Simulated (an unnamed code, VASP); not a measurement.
## SnS2 (Berndtite-2T) in two plane-wave programs

One calculation is typed for both programs; each brings its own data sets. How far apart do they land? The cell is taken from a series of runs on this material, whose earlier steps may have relaxed, scaled, displaced or heated it; both programs get it as it stands.

Program: the unnamed code. Level of theory: plane waves, with VASP 6.6.1 beside it; PBE with D3(BJ). Results are calculated unless marked as measured.

## Step 1: Starting point

The structure is trigonal, space group P-3m1 (No. 164). Conventional cell: a = 3.664 Å, b = 3.664 Å, c = 5.923 Å, α = 90.00°, β = 90.00°, γ = 120.00°. Nearest to S lie 3 Sn at 2.58 Å. Sn has 6 S at 2.58 Å nearest. Farther neighbours and most contacts between anions are not listed.

## Step 2: VASP: zone-centre phonons, PBE with D3(BJ)

Second derivatives magnify differences that forces hide, and they need a tight electronic threshold.

Lines of VASP's logs that name or quote its potential files are left out.

INCAR reads:

```
SYSTEM = SnS2
PREC = Accurate
ENCUT = 500
EDIFF = 1E-08
NELM = 120
ISMEAR = 0
SIGMA = 0.01
LREAL = .FALSE.
ALGO = Normal
GGA = PE
IVDW = 12
NBANDS = 19
LORBIT = 11
LWAVE = .FALSE.
LCHARG = .FALSE.
ISIF = 2
IBRION = 6
NFREE = 2
POTIM = 0.015
NSW = 1
LASPH = .TRUE.
GGA_COMPAT = .FALSE.
EFERMI = MIDGAP
KPAR = 2
```

POSCAR reads:

```
SnS2
1.0
    3.6641520652      0.0000000000      0.0000000000
   -1.8320760326      3.1732487718      0.0000000000
    0.0000000000      0.0000000000      5.9227818395
S Sn
2 1
Direct
    0.3333333306      0.6666666694      0.2503815640
    0.6666666694      0.3333333306      0.7496184360
    0.0000000000      0.0000000000      0.0000000000
```

KPOINTS reads:

```
Automatic mesh
0
Gamma
12 12 8
0 0 0
```

The projector-augmented-wave data sets are S and Sn_d (PBE family, release 64).

The run is started by

```sh
> mpirun -np 2 vasp_std
```

Numbers of over 12 decimals in the logs are rounded to 6 here.

The log of the run:

```text
[banner, memory and clock lines left out]
running    2 mpi-ranks, on    1 nodes
 distrk:  each k-point on    1 cores,    2 groups
 distr:  one band on    1 cores,    1 groups

 POSCAR found type information on POSCAR S Sn
 POSCAR found :  2 types and       3 ions
 LDA part: xc-table for (Slater+PW92), standard interpolation
 POSCAR, INCAR and KPOINTS ok, starting setup
 FFT: planning ... GRIDC
 FFT: planning ... GRID_SOFT
 FFT: planning ... GRID
 WAVECAR not read
 entering main loop
       N       E                     dE             d eps       ncg     rms          rms(c)
DAV:   1     0.207405992338E+03    0.20741E+03   -0.12261E+04  5060   0.157E+03
DAV:   2     0.102732142916E+02   -0.19713E+03   -0.19047E+03  5369   0.396E+02
DAV:   3    -0.128168194266E+02   -0.23090E+02   -0.22455E+02  6162   0.120E+02
DAV:   4    -0.136476695724E+02   -0.83085E+00   -0.82915E+00  6101   0.236E+01
DAV:   5    -0.136715376135E+02   -0.23868E-01   -0.23865E-01  7151   0.407E+00    0.858E+00
DAV:   6    -0.131933010023E+02    0.47824E+00   -0.10305E+00  7570   0.111E+01    0.620E+00
DAV:   7    -0.131703703485E+02    0.22931E-01   -0.28859E-01  6043   0.342E+00    0.207E+00
DAV:   8    -0.131699578864E+02    0.41246E-03   -0.27069E-02  6622   0.162E+00    0.644E-01
DAV:   9    -0.131703560165E+02   -0.39813E-03   -0.28660E-03  5877   0.413E-01    0.161E-01
DAV:  10    -0.131703496580E+02    0.63585E-05   -0.37098E-04  6470   0.135E-01    0.752E-02
DAV:  11    -0.131704031593E+02   -0.53501E-04   -0.81952E-05  5431   0.568E-02    0.245E-02
DAV:  12    -0.131704026970E+02    0.46224E-06   -0.35469E-06  6569   0.132E-02    0.157E-02
DAV:  13    -0.131704046417E+02   -0.19447E-05   -0.39473E-06  5428   0.144E-02    0.606E-03
DAV:  14    -0.131704046423E+02   -0.57207E-09   -0.11607E-07  6343   0.243E-03    0.143E-03
DAV:  15    -0.131704046204E+02    0.21829E-07   -0.22610E-08  4741   0.128E-03    0.714E-04
DAV:  16    -0.131704046237E+02   -0.32373E-08   -0.68944E-09  4557   0.568E-04
   1 F= -.14136502E+02 E0= -.14136502E+02  d E =0.000000E+00
[... from here on, the cycles between the ionic steps are left out ...]
   2 F= -.14136061E+02 E0= -.14136061E+02  d E =0.000000E+00
   3 F= -.14136061E+02 E0= -.14136061E+02  d E =0.000000E+00
   4 F= -.14135280E+02 E0= -.14135280E+02  d E =0.000000E+00
   5 F= -.14135508E+02 E0= -.14135508E+02  d E =0.000000E+00
   6 F= -.14135810E+02 E0= -.14135810E+02  d E =0.000000E+00
   7 F= -.14135810E+02 E0= -.14135810E+02  d E =0.000000E+00
   8 F= -.14134562E+02 E0= -.14134562E+02  d E =0.000000E+00
 Finite differences progress:
  Degree of freedom:   4/  4
  Displacement:        1/  2
  Total:               7/  8
 bond charge predicted
       N       E                     dE             d eps       ncg     rms          rms(c)
DAV:   1    -0.131565906856E+02    0.11871E-01   -0.43386E+00  6508   0.119E+01    0.591E-01
DAV:   2    -0.131685113540E+02   -0.11921E-01   -0.14062E-01  7252   0.269E+00    0.242E-01
DAV:   3    -0.131685837667E+02   -0.72413E-04   -0.31253E-03  6040   0.468E-01    0.104E-01
DAV:   4    -0.131684994738E+02    0.84293E-04   -0.20286E-04  7319   0.105E-01    0.625E-02
DAV:   5    -0.131684589571E+02    0.40517E-04   -0.12092E-04  5801   0.816E-02    0.373E-02
DAV:   6    -0.131684611189E+02   -0.21617E-05   -0.24219E-05  6710   0.357E-02    0.303E-02
DAV:   7    -0.131684617391E+02   -0.62023E-06   -0.65546E-06  5420   0.149E-02    0.280E-03
DAV:   8    -0.131684619167E+02   -0.17763E-06   -0.58047E-07  5933   0.631E-03    0.634E-03
DAV:   9    -0.131684619252E+02   -0.85142E-08   -0.36922E-08  5909   0.138E-03
   9 F= -.14134562E+02 E0= -.14134562E+02  d E =0.000000E+00
 Finite differences progress:
  Degree of freedom:   4/  4
  Displacement:        2/  2
  Total:               8/  8
```

From OUTCAR (step 2):

```text
ion  position               nearest neighbor table
   1  0.333  0.667  0.250-   3 2.58   3 2.58   3 2.58
   2  0.667  0.333  0.750-   3 2.58   3 2.58   3 2.58
   3  0.000  0.000  0.000-   1 2.58   2 2.58   2 2.58   1 2.58   2 2.58   1 2.58

  LATTYP: Found a hexagonal cell.
 ALAT       =     3.6641520652
 C/A-ratio  =     1.6164126745

 Subroutine GETGRP returns: Found 12 space group operations
 (whereof 12 operations were pure point group operations)

The static configuration has the point symmetry D_3d.

 Found    131 irreducible k-points:

   k-points           NKPTS =    131   k-points in BZ     NKDIM =    131   number of bands    NBANDS=     19

   dimension x,y,z NGX =    28 NGY =   28 NGZ =   48
   dimension x,y,z NGXF=    56 NGYF=   56 NGZF=   96

   ENCUT  =  500.0 eV  36.75 Ry    6.06 a.u.   6.68  6.68 10.80*2*pi/ulx,y,z

   NELECT =      26.0000    total number of electrons

 k-points in reciprocal lattice and weights: Automatic mesh
   0.00000000  0.00000000  0.00000000       0.001
   0.08333333 -0.00000000  0.00000000       0.005
   0.16666667 -0.00000000  0.00000000       0.005
   0.25000000 -0.00000000  0.00000000       0.005
   0.33333333  0.00000000  0.00000000       0.005
   0.41666667 -0.00000000  0.00000000       0.005
   0.50000000 -0.00000000  0.00000000       0.003
   0.08333333  0.08333333  0.00000000       0.005
   0.16666667  0.08333333  0.00000000       0.010
[...]
0.33333333  0.25000000  0.50000000       0.010
   0.33333333  0.33333333  0.50000000       0.002

 Edisp (eV)   -0.96610

 average (electrostatic) potential at core
       1 -85.8800       2 -85.9652       3-101.9684

 E-fermi :   5.2331

 k-point     1 :       0.0000    0.0000    0.0000
  band No.  band energies     occupation
    ...
      9       3.9100      2.00000
     10       3.9100      2.00000
     11       4.2060      2.00000
     12       4.2060      2.00000
     13       4.5120      2.00000
     14       6.3995      0.00000
     15       8.2015      0.00000
     16       9.9548      0.00000
     17       9.9548      0.00000
     18      13.4576      0.00000
    ...

 k-point     2 :       0.0833   -0.0000    0.0000
  band No.  band energies     occupation
    ...
      9       3.2141      2.00000
     10       3.6293      2.00000
     11       3.9162      2.00000
     12       4.3424      2.00000
     13       4.5235      2.00000
     14       6.8520      0.00000
     15       8.5982      0.00000
     16       9.7443      0.00000
     17      10.0982      0.00000
     18      13.3969      0.00000
    ...

 k-point     3 :       0.1667   -0.0000    0.0000
  band No.  band energies     occupation
    ...
      9       2.0909      2.00000
     10       3.1778      2.00000
     11       3.1809      2.00000
     12       4.4216      2.00000
     13       4.4795      2.00000
     14       7.3378      0.00000
     15       8.9973      0.00000
     16       9.9905      0.00000
     17      10.4161      0.00000
     18      12.4402      0.00000
    ...

 Edisp (eV)   -0.96610

  Total      -0.05812    -0.05812    -0.25543     0.00000     0.00000     0.00000
  in kB      -1.35212    -1.35212    -5.94272     0.00000     0.00000     0.00000
  external pressure =       -2.88 kB  Pullay stress =        0.00 kB

  energy-cutoff  :      500.00
  volume of cell :       68.87
      direct lattice vectors                 reciprocal lattice vectors
     3.664152065  0.000000000  0.000000000     0.272914438  0.157567224  0.000000000
    -1.832076033  3.173248772  0.000000000     0.000000000  0.315134448  0.000000000
     0.000000000  0.000000000  5.922781839     0.000000000  0.000000000  0.168839580

 POSITION                                       TOTAL-FORCE (eV/Angst)
 -----------------------------------------------------------------------------------
     -0.00000      2.11550      1.48296        -0.000000      0.000000     -0.135703
      1.83208      1.05775      4.43983         0.000000      0.000000     -0.122865
      0.00000      0.00000     -0.01500         0.000000     -0.000000      0.258568
 -----------------------------------------------------------------------------------
    total drift:                                0.000000      0.000000     -0.000307

  FREE ENERGIE OF THE ION-ELECTRON SYSTEM (eV)
  ---------------------------------------------------
  free  energy   TOTEN  =       -14.1345623801 eV

  energy  without entropy=      -14.1345623801  energy(sigma->0) =      -14.13456238

 Eigenvectors and eigenvalues of the dynamical matrix
 ----------------------------------------------------

   1 f  =   10.061758 THz    63.219892 2PiTHz  335.624132 cm-1    41.612070 meV
             X         Y         Z           dx          dy          dz
     -0.000000  2.115499  1.482955     0.000000   -0.000000   -0.569839
      1.832076  1.057750  4.439826     0.000000   -0.000000   -0.569839
      0.000000  0.000000  0.000000    -0.000000    0.000000    0.592088

   2 f  =    9.187626 THz    57.727559 2PiTHz  306.466230 cm-1    37.996953 meV
             X         Y         Z           dx          dy          dz
     -0.000000  2.115499  1.482955    -0.000000    0.000000   -0.707107
      1.832076  1.057750  4.439826     0.000000    0.000000    0.707107
      0.000000  0.000000  0.000000     0.000000    0.000000   -0.000000

   3 f  =    6.047342 THz    37.996569 2PiTHz  201.717608 cm-1    25.009785 meV
             X         Y         Z           dx          dy          dz
     -0.000000  2.115499  1.482955     0.000052   -0.707107   -0.000000
      1.832076  1.057750  4.439826    -0.000052    0.707107    0.000000
      0.000000  0.000000  0.000000     0.000000    0.000000   -0.000000

   4 f  =    6.047342 THz    37.996569 2PiTHz  201.717608 cm-1    25.009785 meV
             X         Y         Z           dx          dy          dz
     -0.000000  2.115499  1.482955    -0.707107   -0.000052    0.000000
      1.832076  1.057750  4.439826     0.707107    0.000052   -0.000000
      0.000000  0.000000  0.000000    -0.000000    0.000000    0.000000

   5 f  =    5.988393 THz    37.626183 2PiTHz  199.751291 cm-1    24.765992 meV
             X         Y         Z           dx          dy          dz
     -0.000000  2.115499  1.482955    -0.000000   -0.569244   -0.000000
      1.832076  1.057750  4.439826    -0.000000   -0.569244   -0.000000
      0.000000  0.000000  0.000000    -0.000000    0.593232   -0.000000

   6 f  =    5.988393 THz    37.626183 2PiTHz  199.751291 cm-1    24.765992 meV
             X         Y         Z           dx          dy          dz
     -0.000000  2.115499  1.482955    -0.569244    0.000000    0.000000
      1.832076  1.057750  4.439826    -0.569244   -0.000000   -0.000000
      0.000000  0.000000  0.000000     0.593232   -0.000000   -0.000000

   7 f/i=    0.001927 THz     0.012107 2PiTHz    0.064275 cm-1     0.007969 meV
             X         Y         Z           dx          dy          dz
     -0.000000  2.115499  1.482955    -0.000000   -0.000000    0.418669
      1.832076  1.057750  4.439826    -0.000000   -0.000000    0.418669
      0.000000  0.000000  0.000000    -0.000000   -0.000000    0.805873

   8 f/i=    0.007355 THz     0.046214 2PiTHz    0.245343 cm-1     0.030419 meV
             X         Y         Z           dx          dy          dz
     -0.000000  2.115499  1.482955     0.119722    0.402030    0.000000
      1.832076  1.057750  4.439826     0.119722    0.402030    0.000000
      0.000000  0.000000  0.000000     0.229762    0.771548    0.000000

   9 f/i=    0.007355 THz     0.046214 2PiTHz    0.245343 cm-1     0.030419 meV
             X         Y         Z           dx          dy          dz
     -0.000000  2.115499  1.482955     0.402030   -0.119722   -0.000000
      1.832076  1.057750  4.439826     0.402030   -0.119722   -0.000000
      0.000000  0.000000  0.000000     0.771548   -0.229762   -0.000000

 ELASTIC MODULI CONTR FROM IONIC RELAXATION (kBar)
 Direction    XX          YY          ZZ          XY          YZ          ZX
 --------------------------------------------------------------------------------
 XX        -174.9242   -169.3604   -401.8673     -0.0000     31.1097      0.0000
 YY        -169.3604   -174.9242   -401.8673     -0.0000    -31.1097      0.0000
 ZZ        -401.8673   -401.8673   -938.1618     -0.0000      0.0000      0.0000
 XY          -0.0000     -0.0000     -0.0000     -2.7819      0.0000     31.1097
 YZ          31.1097    -31.1097      0.0000      0.0000   -347.8935     -0.0000
 ZX           0.0000      0.0000      0.0000     31.1097     -0.0000   -347.8936
 --------------------------------------------------------------------------------

 total charge
# of ion       s       p       d       tot
------------------------------------------
    1        1.366   2.333   0.000   3.699
    2        1.366   2.333   0.000   3.699
    3        1.022   1.029  10.139  12.190
--------------------------------------------------
tot          3.754   5.694  10.139  19.587

[... 3 further parts left out ...]
```

Levels, forces or a CONTCAR printed for this step are those of its last displaced cell, not of the structure at rest.

[end of part 1 of 2]

[Lines on the potential files, build, host, timing and source positions are cut from VASP's logs without a mark.]

[Logs are printed without paths, hosts, clocks, repeated set-up lines and the standing remarks that a program may print on its own settings, such as how far it seeks lower states.]

[Hosts, paths, dates, database ids (printed as entryN), source tags and the programs' standing remarks are cut or masked in the printed files.]

[VASP runs that did not converge can be left out without a line of their own.]
